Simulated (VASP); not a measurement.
# Mg7InF16 (a cell with a defect) in VASP: settings compared, part 2 of 2

VASP 6.6.1.

## 3. Electric field gradients, LDA

File INCAR:

```
SYSTEM = Mg7InF16
PREC = Accurate
ENCUT = 520
EDIFF = 1E-8
ISMEAR = -1
SIGMA = 0.01
LREAL = Auto
LASPH = .TRUE.
NELM = 80
ALGO = Normal
ISIF = 2
LWAVE = .FALSE.
LCHARG = .FALSE.
GGA = CA
LEFG = .TRUE.
NELECT = 137.0
NBANDS = 88
```

File KPOINTS:

```
Automatic mesh
0
G
  3 3 3
  0 0 0
```

File POSCAR:

```
Mg7InF16
1.0
    0.0000000000      5.0123390000      5.0123390000
    5.0123390000      0.0000000000      5.0123390000
    5.0123390000      5.0123390000      0.0000000000
In Mg F
1 7 16
Direct
    0.5000000000      0.0000000000      0.0000000000
    0.0000000000      0.5000000000      0.5000000000
    0.0000000000      0.0000000000      0.5000000000
    0.5000000000      0.5000000000      0.0000000000
    0.0000000000      0.5000000000      0.0000000000
    0.5000000000      0.0000000000      0.5000000000
    0.0000000000      0.0000000000      0.0000000000
    0.5000000000      0.5000000000      0.5000000000
    0.3300365000      0.5098905000      0.8300365000
    0.8300365000      0.0098905000      0.3300365000
    0.5098905000      0.8300365000      0.3300365000
    0.0098905000      0.3300365000      0.8300365000
    0.8300365000      0.3300365000      0.5098905000
    0.3300365000      0.8300365000      0.0098905000
    0.3300365000      0.3300365000      0.3300365000
    0.8300365000      0.8300365000      0.8300365000
    0.1699635000      0.1699635000      0.1699635000
    0.6699635000      0.6699635000      0.6699635000
    0.6699635000      0.1699635000      0.9901095000
    0.1699635000      0.6699635000      0.4901095000
    0.9901095000      0.6699635000      0.1699635000
    0.4901095000      0.1699635000      0.6699635000
    0.1699635000      0.9901095000      0.6699635000
    0.6699635000      0.4901095000      0.1699635000
```

Potentials or basis: VASP PAW LDA potentials, release 64 (In_d, Mg, F).

The run is started by

```console
$ cat potpaw_LDA.64/In_d/POTCAR potpaw_LDA.64/Mg/POTCAR potpaw_LDA.64/F/POTCAR > POTCAR
$ mpirun -np 1 vasp_std > vasp.out
```

OUTCAR:

```text
SYSTEM = Mg7InF16
   PREC = Accurate
   ENCUT = 520
   EDIFF = 1E-8
   ISMEAR = -1
   LREAL = Auto
   LASPH = .TRUE.
   NELM = 80
   ISIF = 2
   GGA = CA
   NELECT = 137.0

 ion  position               nearest neighbor table
   1  0.500  0.000  0.000-  11 2.05  22 2.05  17 2.05  16 2.05  19 2.05  14 2.05   9 2.95  24 2.95
                             6 3.54   7 3.54   3 3.54   6 3.54   8 3.54   4 3.54   5 3.54   8 3.54
   2  0.000  0.500  0.500-  12 2.05  21 2.05  18 2.05  15 2.05  20 2.05  13 2.05   3 3.54   5 3.54
                             8 3.54   4 3.54   5 3.54   7 3.54   3 3.54   6 3.54   7 3.54   4 3.54
   3  0.000  0.000  0.500-  13 2.05  20 2.05  17 2.05  16 2.05  10 2.05  23 2.05   2 3.54   6 3.54
                             7 3.54   1 3.54   5 3.54   7 3.54   2 3.54   5 3.54   8 3.54   1 3.54
   4  0.500  0.500  0.000-  14 2.05  19 2.05  18 2.05  15 2.05   9 2.05  24 2.05   1 3.54   5 3.54
                             8 3.54   2 3.54   6 3.54   8 3.54   1 3.54   6 3.54   7 3.54   2 3.54
[... 827 lines left out ...]
 (convention: |V_zz| > |V_xx| > |V_yy|)
----------------------------------------------------------------------
 ion       V_xx      V_yy      V_zz     asymmetry (V_yy - V_xx)/ V_zz
----------------------------------------------------------------------
   1     -50.529   -50.523   101.052       0.000
   2      -5.158    -5.158    10.315       0.000
   3      -6.204    -4.011    10.216       0.215
   4      -6.149    -4.492    10.641       0.156
   5      -6.149    -4.492    10.641       0.156
   6      -6.204    -4.011    10.215       0.215
[... 16 lines left out ...]
  23       0.419     0.412    -0.831       0.009
  24       6.885     6.877   -13.761       0.001
----------------------------------------------------------------------

           NMR quadrupolar parameters

 Cq : quadrupolar parameter    Cq=e*Q*V_zz/h
 eta: asymmetry parameters     (V_yy - V_xx)/ V_zz
 Q  : nuclear electric quadrupole moment in mb (millibarn)
----------------------------------------------------------------------
 ion       Cq(MHz)       eta       Q (mb)
----------------------------------------------------------------------
   1       0.244       0.000       1.000
   2       0.025       0.000       1.000
   3       0.025       0.215       1.000
   4       0.026       0.156       1.000
   5       0.026       0.156       1.000
   6       0.025       0.215       1.000
[... 16 lines left out ...]
  23      -0.002       0.009       1.000
  24      -0.033       0.001       1.000
----------------------------------------------------------------------
```

Wall time 3.2 min (1 thread of Intel Xeon 6975P-C (Granite Rapids), shared host); peak memory 0.35 GiB.

What came out:

```yaml
Free_energy: -138.7709 eV
Largest_force: 0.837 eV/Å
Band_gap_on_the_k_mesh: none (metal or under the smearing width)
```

Forces on the atoms (eV/Å):
```
In   0.000  0.000  0.000
Mg   0.000  0.000  0.000
Mg   0.000  0.000  0.000
Mg   0.000  0.000  0.000
Mg   0.000  0.000  0.000
Mg   0.000  0.000  0.000
Mg   0.000  0.000  0.000
Mg   0.000  0.000  0.000
F   -0.069  0.069 -0.069
F    0.016 -0.016  0.016
F    0.316  0.703 -0.325
F    0.018  0.067 -0.065
F   -0.065 -0.018 -0.067
F   -0.325 -0.316 -0.703
F   -0.067  0.065  0.018
F   -0.703  0.325  0.316
F    0.703 -0.325 -0.316
F    0.067 -0.065 -0.018
F    0.325  0.316  0.703
F    0.065  0.018  0.067
F   -0.018 -0.067  0.065
F   -0.316 -0.703  0.325
F   -0.016  0.016 -0.016
F    0.069 -0.069  0.069
```

Electric field gradients, principal values (V/Å²):
| atom | Vxx | Vyy | Vzz |
| --- | --- | --- | --- |
| 1 In | -50.523 | -50.529 | 101.052 |
| 2 Mg | -5.158 | -5.158 | 10.315 |
| 3 Mg | -4.011 | -6.204 | 10.216 |
| 4 Mg | -4.492 | -6.149 | 10.641 |
| 5 Mg | -4.492 | -6.149 | 10.641 |
| 6 Mg | -4.011 | -6.204 | 10.215 |
| 7 Mg | -4.011 | -6.204 | 10.215 |
| 8 Mg | -4.492 | -6.149 | 10.641 |
| 9 F | 6.877 | 6.885 | -13.761 |
| 10 F | 0.412 | 0.419 | -0.831 |
| 11 F | -0.659 | -63.846 | 64.505 |
| 12 F | 4.692 | 9.558 | -14.250 |
| 13 F | 4.699 | 9.553 | -14.253 |
| 14 F | -0.665 | -63.846 | 64.511 |
| 15 F | 4.692 | 9.554 | -14.246 |
| 16 F | -0.665 | -63.839 | 64.503 |
| 17 F | -0.665 | -63.839 | 64.503 |
| 18 F | 4.692 | 9.554 | -14.246 |
| 19 F | -0.665 | -63.846 | 64.511 |
| 20 F | 4.699 | 9.553 | -14.253 |
| 21 F | 4.692 | 9.558 | -14.250 |
| 22 F | -0.659 | -63.846 | 64.505 |
| 23 F | 0.412 | 0.419 | -0.831 |
| 24 F | 6.877 | 6.885 | -13.761 |

Caveat: the k mesh is coarse (spacing up to 0.36 Å⁻¹), so the values aren't converged; the cell carries a net charge on a neutralising background, which shifts energy and pressure; the cell is charged against a uniform background, so pressure and absolute levels hang on convention; an odd number of electrons without spin polarisation forces a metal; a magnetic or distorted state may lie lower.
